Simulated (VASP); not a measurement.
# Mg15GaO16 (a cell with a defect) in VASP: notebook

Runs on Mg15GaO16 (a cell with a defect). Level: PBE. Tasks: single point.

Program: VASP 6.6.1. These are calculated values, not measurements. Logs are shortened: lines on timing, memory, paths and dates and some standing lists are left out, and cuts for length are marked.

## Step 1: The cell of the first run

The cell holds a defect, 32 atoms: a = 7.304 Å, b = 7.304 Å, c = 7.304 Å, α = 109.47°, β = 109.47°, γ = 109.47°.

## Step 2: Single point, PBE, collinear spin

INCAR reads:

```
  ALGO = Normal
  EDIFF = 1E-6
  ENCUT = 520
  GGA = PE
  ISIF = 2
  ISMEAR = -1
  ISPIN = 2
  LASPH = True
  LCHARG = False
  LORBIT = 11
  LREAL = Auto
  LWAVE = False
  MAGMOM = 0 0 0 0 0 0 0 0 0 0 0 0 0 0 0 1 0 0 0 0 0 0 0 0 0 0 0 0 0 0 0 0
  NBANDS = 96
  NELM = 150
  NUPDOWN = 1.0
  PREC = Accurate
  SIGMA = 0.01
```

KPOINTS reads:

```
k-points
0
Gamma
  2 2 2
```

POSCAR reads:

```
Mg15GaO16
1.0
   -4.2170000000      4.2170000000      4.2170000000
    4.2170000000     -4.2170000000      4.2170000000
    4.2170000000      4.2170000000     -4.2170000000
Mg Ga O
15 1 16
Direct
    0.0000000000      0.2488792644      0.7511207356
    0.0000000000      0.7511207356      0.2488792644
    0.2511207356      0.0022414713      0.7511207356
    0.0000000000      0.0000000000      0.0000000000
    0.2511207356      0.2488792644      0.5000000000
    0.2511207356      0.5000000000      0.2488792644
    0.5022414713      0.7511207356      0.7511207356
    0.2511207356      0.7511207356      0.0022414713
    0.5000000000      0.0000000000      0.5000000000
    0.4977585287      0.2488792644      0.2488792644
    0.7488792644      0.5000000000      0.7511207356
    0.5000000000      0.5000000000      0.0000000000
    0.7488792644      0.7511207356      0.5000000000
    0.7488792644     -0.0022414713      0.2488792644
    0.7488792644      0.2488792644     -0.0022414713
    0.0000000000      0.5000000000      0.5000000000
    0.5000000000      0.7500000000      0.2500000000
    0.5000000000      0.0000000000      0.0000000000
    0.5000000000      0.2500000000      0.7500000000
    0.7415277601      0.5000000000      0.2415277601
    0.5000000000      0.5000000000      0.5000000000
    0.7500000000      0.7500000000      0.0000000000
    0.7500000000      0.0000000000      0.7500000000
    0.0000000000      0.2415277601      0.2415277601
    0.7415277601      0.2415277601      0.5000000000
    0.0000000000      0.5000000000      0.0000000000
    0.0000000000      0.7584722399      0.7584722399
    0.2500000000      0.0000000000      0.2500000000
    0.0000000000      0.0000000000      0.5000000000
    0.2500000000      0.2500000000      0.0000000000
    0.2584722399      0.5000000000      0.7584722399
    0.2584722399      0.7584722399      0.5000000000
```

Potentials or basis: VASP PAW PBE potentials, release 64 (Mg, Ga_d, O).

Run with:

```console
$ cat potpaw_PBE.64/Mg/POTCAR potpaw_PBE.64/Ga_d/POTCAR potpaw_PBE.64/O/POTCAR > POTCAR
$ mpirun -np 1 vasp_std > vasp.out
```

OUTCAR:

```text
EDIFF = 1E-6
   ENCUT = 520
   GGA = PE
   ISIF = 2
   ISMEAR = -1
   ISPIN = 2
   LASPH = True
   LORBIT = 11
   LREAL = Auto
   NELM = 150
   NUPDOWN = 1.0
   PREC = Accurate

 ion  position               nearest neighbor table
   1  0.000  0.249  0.751-  23 2.10  30 2.10  29 2.11  26 2.11  25 2.12  31 2.12   4 2.97   3 2.97
                            15 2.97  13 2.97   6 2.97  12 2.98   9 2.98   5 3.00  16 3.00  11 3.00
   2  0.000  0.751  0.249-  22 2.10  28 2.10  26 2.11  29 2.11  20 2.12  32 2.12   4 2.97   8 2.97
                            14 2.97   5 2.97  11 2.97   9 2.98  12 2.98   6 3.00  16 3.00  13 3.00
   3  0.251  0.002  0.751-  19 2.10  30 2.10  29 2.11  18 2.11  27 2.12  32 2.12  12 2.97   5 2.97
                             1 2.97  10 2.97  15 2.97   9 2.98   4 2.98   2 3.00  13 3.00  16 3.00
   4  0.000  0.000  0.000-  24 2.04  27 2.04  22 2.11  23 2.11  28 2.11  30 2.11   7 2.97  10 2.97
                             1 2.97   2 2.97   5 2.98   6 2.98  13 2.98  11 2.98   8 2.98   3 2.98
   5  0.251  0.249  0.500-  19 2.10  28 2.10  21 2.11  29 2.11  24 2.12  31 2.12   9 2.97   3 2.97
                            10 2.97   2 2.97  11 2.97  12 2.98   4 2.98   6 3.00  16 3.00   1 3.00
   6  0.251  0.500  0.249-  17 2.10  30 2.10  26 2.11  21 2.11  24 2.12  32 2.12  12 2.97  10 2.97
                             8 2.97  13 2.97   1 2.97   9 2.98   4 2.98   2 3.00  16 3.00   5 3.00
   7  0.502  0.751  0.751-  22 2.10  23 2.10  21 2.11  18 2.11  31 2.12  32 2.12   4 2.97  11 2.97
                            13 2.97  14 2.97  15 2.97  12 2.98   9 2.98   6 3.00   5 3.00  16 3.00
   8  0.251  0.751  0.002-  17 2.10  28 2.10  26 2.11  18 2.11  27 2.12  31 2.12   9 2.97   6 2.97
                             2 2.97  10 2.97  14 2.97  12 2.98   4 2.98   1 3.00  11 3.00  16 3.00
   9  0.500  0.000  0.500-  25 2.04  32 2.04  23 2.11  17 2.11  28 2.11  19 2.11   8 2.97  15 2.97
[... 17 lines left out ...]
  19  0.500  0.250  0.750-   3 2.10  15 2.10  11 2.10   5 2.10  12 2.11   9 2.11
  20  0.742  0.500  0.242-  12 2.04   2 2.12  13 2.12  10 2.12  15 2.12  16 2.18
  21  0.500  0.500  0.500-   7 2.11  10 2.11   6 2.11  11 2.11   5 2.11  13 2.11
  22  0.750  0.750  0.000-   7 2.10  14 2.10  11 2.10   2 2.10  12 2.11   4 2.11
[... 8 lines left out ...]
  31  0.258  0.500  0.758-  12 2.04   5 2.12   1 2.12   8 2.12   7 2.12  16 2.18
  32  0.258  0.758  0.500-   9 2.04   6 2.12   2 2.12   7 2.12   3 2.12  16 2.18

  LATTYP: Found a body centered cubic cell.
 ALAT       =     8.4340000000

  Lattice vectors:

 A1 = (  -4.2170000000,   4.2170000000,   4.2170000000)
 A2 = (   4.2170000000,  -4.2170000000,   4.2170000000)
 A3 = (   4.2170000000,   4.2170000000,  -4.2170000000)

Analysis of symmetry for initial positions (statically):
=====================================================================
 Subroutine PRICEL returns:
 Original cell was already a primitive cell.

 Routine SETGRP: Setting up the symmetry group for a
 body centered cubic supercell.

 Subroutine GETGRP returns: Found 48 space group operations
 (whereof 16 operations were pure point group operations)
 out of a pool of 48 trial point group operations.

The static configuration has the point symmetry D_4h.
 The point group associated with its full space group is O_h .

Analysis of symmetry for dynamics (positions and initial velocities):
=====================================================================
 Subroutine PRICEL returns:
 Original cell was already a primitive cell.

 Routine SETGRP: Setting up the symmetry group for a
 body centered cubic supercell.

 Subroutine GETGRP returns: Found 48 space group operations
 (whereof 16 operations were pure point group operations)
 out of a pool of 48 trial point group operations.

The dynamic configuration has the point symmetry D_4h.
 The point group associated with its full space group is O_h .

Analysis of structural, dynamic, and magnetic symmetry:
=====================================================================
 Subroutine PRICEL returns:
 Original cell was already a primitive cell.

 Routine SETGRP: Setting up the symmetry group for a
 body centered cubic supercell.

 Subroutine GETGRP returns: Found 48 space group operations
 (whereof 16 operations were pure point group operations)
 out of a pool of 48 trial point group operations.

The overall configuration has the point symmetry D_4h.
 The point group associated with its full space group is O_h .

 Subroutine INISYM returns: Found 48 space group operations
 (whereof 16 operations are pure point group operations),
 and found     1 'primitive' translations

[... 123 lines left out ...]
   PREC   = accura    normal or accurate (medium, high low for compatibility)
   ISTART =      0    job   : 0-new  1-cont  2-samecut
   ICHARG =      2    charge: 1-file 2-atom 10-const
   ISPIN  =      2    spin polarized calculation?
   LNONCOLLINEAR =      F non collinear calculations
   LSORBIT =      F    spin-orbit coupling
   LASPH  =      T    aspherical Exc in radial PAW
   ENCUT  =  520.0 eV  38.22 Ry    6.18 a.u.  13.58 13.58 13.58*2*pi/ulx,y,z
   NELM   =    150;   NELMIN=  2; NELMDL= -5     # of ELM steps
   EDIFF  = 0.1E-05   stopping-criterion for ELM
   LREAL  =      T    real-space projection
   EDIFFG = 0.1E-04   stopping-criterion for IOM
   NSW    =      0    number of steps for IOM
   IBRION =     -1    ionic relax: 0-MD 1-quasi-New 2-CG
   NFREE  =      0    steps in history (QN), initial steepest desc. (CG)
   ISIF   =      2    stress and relaxation
   ISYM   =      2    0-nonsym 1-usesym 2-fastsym
   POTIM  = 0.5000    time-step for ionic-motion
   TEBEG  =    0.0;   TEEND  =   0.0 temperature during run
   PSTRESS=    0.0 pullay stress
   NELECT =     139.0000    total number of electrons
   NUPDOWN=       1.0000    fix difference up-down
   EMIN   =  10.00;   EMAX   =-10.00  energy-range for DOS
   EFERMI =   0.00;   METHOD = LEGACY
   ISMEAR =    -1;   SIGMA  =   0.01  broadening in eV -4-tet -1-fermi 0-gaus
   EFERMI_NEDOS =   21; number of points for ismear=-14 and -15
   IALGO  =     38    algorithm
   IMIX   =      4    mixing-type and parameters
     AMIX     =   0.40;   BMIX     =  1.00
     AMIX_MAG =   1.60;   BMIX_MAG =  1.00
  volume/ion in A,a.u.               =       9.37        63.26
  Fermi-wavevector in a.u.,A,eV,Ry     =   1.266843  2.393986 21.835874  1.604891
  Thomas-Fermi vector in A             =   2.400022
   LORBIT       =     11    0 simple, 1 ext, 2 COOP (PROOUT), +10 PAW based schemes
   GGA     = PE    functional components
   LHFCALC =     F    Hartree Fock is set to
   AEXX    =    0.0000 exact exchange contribution
   IVDW    =     0    specifies the selected vdW correction
   LEPSILON=     F    determine dielectric tensor
   LRPA    =     F    only Hartree local field effects (RPA)
 spin polarized calculation
  energy-cutoff  :      520.00
  volume of cell :      299.97
 maximum number of plane-waves:      8128
   NGX = 27   NGY = 27   NGZ = 27

 number of electron     139.0000037 magnetization       1.0000001

 Free energy of the ion-electron system (eV)
  ---------------------------------------------------
  ext. energy  EPLUGINS =         0.00000000
  ---------------------------------------------------
  free energy    TOTEN  =      -187.12485266 eV

  energy without entropy =     -187.12485266  energy(sigma->0) =     -187.12485266

 E-fermi :   3.5690     XC(G=0): -11.1893

 val. band max:        7.5904753220   @ k =   0.5000   0.5000   0.5000
 cond. band min:       7.0281706725   @ k =   0.0000   0.0000   0.0000
 fundamental gap:     -0.5623046495
 Fermi energy:         7.8721543362

 spin component 1

 k-point     1 :       0.0000    0.0000    0.0000
  band No.  band energies     occupation
      1     -14.0466      1.00000
      2     -12.9741      1.00000
      3     -12.9741      1.00000
      4     -12.9651      1.00000
      5     -12.9651      1.00000
      6     -12.9651      1.00000
[... 241 lines left out ...]
     80      13.0481      0.00000
     81      14.0049      0.00000
 Fermi energy:         3.5689693622

 spin component 2

 k-point     1 :       0.0000    0.0000    0.0000
  band No.  band energies     occupation
      1     -13.9859      1.00000
      2     -12.8717      1.00000
      3     -12.8717      1.00000
      4     -12.8454      1.00000
      5     -12.8454      1.00000
      6     -12.8454      1.00000
[... 241 lines left out ...]
     80      13.1083      0.00000
     81      14.1875      0.00000
 [bands above 81 left out]

------------------------ aborting loop because EDIFF is reached ----------------------------------------

  FORCE on cell =-STRESS in cart. coord.  units (eV):
  Direction    XX          YY          ZZ          XY          YZ          ZX
  --------------------------------------------------------------------------------------
  -------------------------------------------------------------------------------------
  Total       12.9826582     12.9826582     12.9826582     -0.0000000      0.0000000     -0.0000000
  in kB       69.3431254     69.3431254     69.3431254     -0.0000000      0.0000000     -0.0000000
  external PRESSURE =      69.3431254 kB  Pullay stress =       0.0000000 kB

 VOLUME and BASIS-vectors are now :
 -----------------------------------------------------------------------------
  energy-cutoff  :      520.00
  volume of cell :      299.97
      direct lattice vectors                 reciprocal lattice vectors
    -4.217000000  4.217000000  4.217000000     0.000000000  0.118567702  0.118567702
     4.217000000 -4.217000000  4.217000000     0.118567702  0.000000000  0.118567702
     4.217000000  4.217000000 -4.217000000     0.118567702  0.118567702  0.000000000

 POSITION                                       TOTAL-FORCE (eV/Angst)
 -----------------------------------------------------------------------------------
      4.21700      2.11795     -2.11795         0.000000      0.001209     -0.001209
      4.21700     -2.11795      2.11795         0.000000     -0.001209      0.001209
      2.11795      4.21700     -2.09905         0.001209     -0.000000      0.001209
      0.00000      0.00000      0.00000         0.000000      0.000000     -0.000000
      2.09905      2.11795      0.00000        -0.001209      0.001209     -0.000000
      2.09905      0.00000      2.11795        -0.001209      0.000000      0.001209
[... 24 lines left out ...]
      4.21700      2.17995      0.00000         0.000000      0.042281     -0.000000
      4.21700      0.00000      2.17995        -0.000000     -0.000000      0.042281
 -----------------------------------------------------------------------------------
    total drift:                               -0.000000      0.000000     -0.000000

  FREE ENERGIE OF THE ION-ELECTRON SYSTEM (eV)
  ---------------------------------------------------
  free  energy   TOTEN  =      -187.1248526581 eV

  energy  without entropy=     -187.1248526581  energy(sigma->0) =     -187.12485266

 total charge

# of ion       s       p       d       tot
------------------------------------------
    1        0.148   0.177   0.078   0.404
    2        0.148   0.177   0.078   0.404
    3        0.148   0.177   0.078   0.404
    4        0.155   0.188   0.085   0.427
    5        0.148   0.177   0.078   0.404
    6        0.148   0.177   0.078   0.404
[... 24 lines left out ...]
   31        1.556   3.533   0.000   5.088
   32        1.556   3.533   0.000   5.088
--------------------------------------------------
tot         27.969  60.028  11.291  99.288

 magnetization (x)

# of ion       s       p       d       tot
------------------------------------------
    1        0.000  -0.000  -0.000   0.000
    2        0.000  -0.000  -0.000   0.000
    3        0.000  -0.000  -0.000   0.000
    4        0.005   0.005   0.001   0.011
    5        0.000  -0.000  -0.000   0.000
    6        0.000  -0.000  -0.000   0.000
[... 24 lines left out ...]
   31        0.012   0.055   0.000   0.067
   32        0.012   0.055   0.000   0.067
--------------------------------------------------
tot          0.476   0.385   0.004   0.865
```

It took 4.5 min on 1 thread of Intel Xeon 6975P-C (Granite Rapids), shared host; peak memory 0.55 GiB.

Results:

```
Free energy                                           : -187.1249 eV
Pressure                                              : 6.9 GPa
Largest force                                         : 0.042 eV/Å
Net moment                                            : 1.00 μB per cell
Site moments                                          : Mg +0.00, +0.01 (each value once); Ga +0.39; O +0.01, +0.00, +0.07 (each value once) μB
Valence electrons inside the program's atomic spheres : Mg 0.40, 0.43 (each value once); Ga 11.59; O 5.11, 5.10, 5.09 (each value once)
```

Forces on the atoms (eV/Å):
```
Mg   0.000  0.001 -0.001
Mg   0.000 -0.001  0.001
Mg   0.001  0.000  0.001
Mg   0.000  0.000  0.000
Mg  -0.001  0.001  0.000
Mg  -0.001  0.000  0.001
Mg   0.000  0.001  0.001
Mg   0.001  0.001  0.000
Mg   0.000  0.000  0.000
Mg   0.000 -0.001 -0.001
Mg   0.001  0.000 -0.001
Mg   0.000  0.000  0.000
Mg   0.001 -0.001  0.000
Mg  -0.001  0.000 -0.001
Mg  -0.001 -0.001  0.000
Ga   0.000  0.000  0.000
O    0.000  0.000  0.000
O    0.000  0.000  0.000
O    0.000  0.000  0.000
O    0.000 -0.042  0.000
O    0.000  0.000  0.000
O    0.000  0.000  0.000
O    0.000  0.000  0.000
O   -0.042  0.000  0.000
O    0.000  0.000 -0.042
O    0.000  0.000  0.000
O    0.042  0.000  0.000
O    0.000  0.000  0.000
O    0.000  0.000  0.000
O    0.000  0.000  0.000
O    0.000  0.042  0.000
O    0.000  0.000  0.042
```

Caveat: the k points lie up to 0.53 Å⁻¹ apart; the total moment is fixed, so each spin has its own Fermi level.

## Step 3: Single point, PBE, collinear spin

INCAR reads:

```
SYSTEM = Mg15GaO16
PREC     = Accurate       ! precision mode
ENCUT    = 520            ! plane-wave cutoff, eV
EDIFF    = 1E-6           ! SCF threshold, eV
ISMEAR   = -1             ! smearing method
SIGMA    = 0.01           ! smearing width, eV
LREAL    = Auto         
LASPH    = .TRUE.         ! aspherical terms in the spheres
NELM     = 150            ! most SCF steps
ALGO     = Normal         ! electronic algorithm
ISIF     = 2              ! what is computed and relaxed
LWAVE    = .FALSE.        ! write WAVECAR
LCHARG   = .TRUE.         ! write CHGCAR
ISPIN    = 2              ! spin polarisation
MAGMOM   = 0 0 0 0 0 0 0 0 0 0 0 0 0 0 0 0.22 0 0 0 0.07 0 0 0 0.07 0.07 0 0.07 0 0 0 0.07 0.07 ! initial moments
LORBIT   = 11             ! projections on sites
NUPDOWN  = 1.0            ! fixed moment
GGA      = PE             ! functional
LELF     = .TRUE.         ! ELF
LVHAR    = .TRUE.       
NBANDS   = 96             ! bands
```

KPOINTS reads:

```
Automatic mesh
0
G
  2 2 2
  0 0 0
```

POSCAR is that of step 2.

Potentials or basis: VASP PAW PBE potentials, release 64 (Mg, Ga_d, O).

Run with:

```console
$ cat potpaw_PBE.64/Mg/POTCAR potpaw_PBE.64/Ga_d/POTCAR potpaw_PBE.64/O/POTCAR > POTCAR
$ mpirun -np 1 vasp_std > vasp.out
```

Run time: 4.5 min. Hardware: 1 thread of Intel Xeon 6975P-C (Granite Rapids), shared host; peak memory 0.56 GiB.

It converged, with:

- Free energy: -187.1249 eV
- Pressure: 6.9 GPa
- Largest force: 0.043 eV/Å
- Net moment: 1.00 μB per cell
- Site moments: Mg +0.00, +0.01 (each value once); Ga +0.39; O +0.01, +0.00, +0.07 (each value once) μB
- Valence electrons inside the program's atomic spheres: Mg 0.40, 0.43 (each value once); Ga 11.59; O 5.11, 5.10, 5.09 (each value once)

Forces on the atoms (eV/Å):
```
Mg   0.000  0.001 -0.001
Mg   0.000 -0.001  0.001
Mg   0.001  0.000  0.001
Mg   0.000  0.000  0.000
Mg  -0.001  0.001  0.000
Mg  -0.001  0.000  0.001
Mg   0.000  0.001  0.001
Mg   0.001  0.001  0.000
Mg   0.000  0.000  0.000
Mg   0.000 -0.001 -0.001
Mg   0.001  0.000 -0.001
Mg   0.000  0.000  0.000
Mg   0.001 -0.001  0.000
Mg  -0.001  0.000 -0.001
Mg  -0.001 -0.001  0.000
Ga   0.000  0.000  0.000
O    0.000  0.000  0.000
O    0.000  0.000  0.000
O    0.000  0.000  0.000
O    0.000 -0.043  0.000
O    0.000  0.000  0.000
O    0.000  0.000  0.000
O    0.000  0.000  0.000
O   -0.043  0.000  0.000
O    0.000  0.000 -0.043
O    0.000  0.000  0.000
O    0.043  0.000  0.000
O    0.000  0.000  0.000
O    0.000  0.000  0.000
O    0.000  0.000  0.000
O    0.000  0.043  0.000
O    0.000  0.000  0.043
```

Caveat: the k points lie up to 0.53 Å⁻¹ apart; the total moment is fixed, so each spin has its own Fermi level.
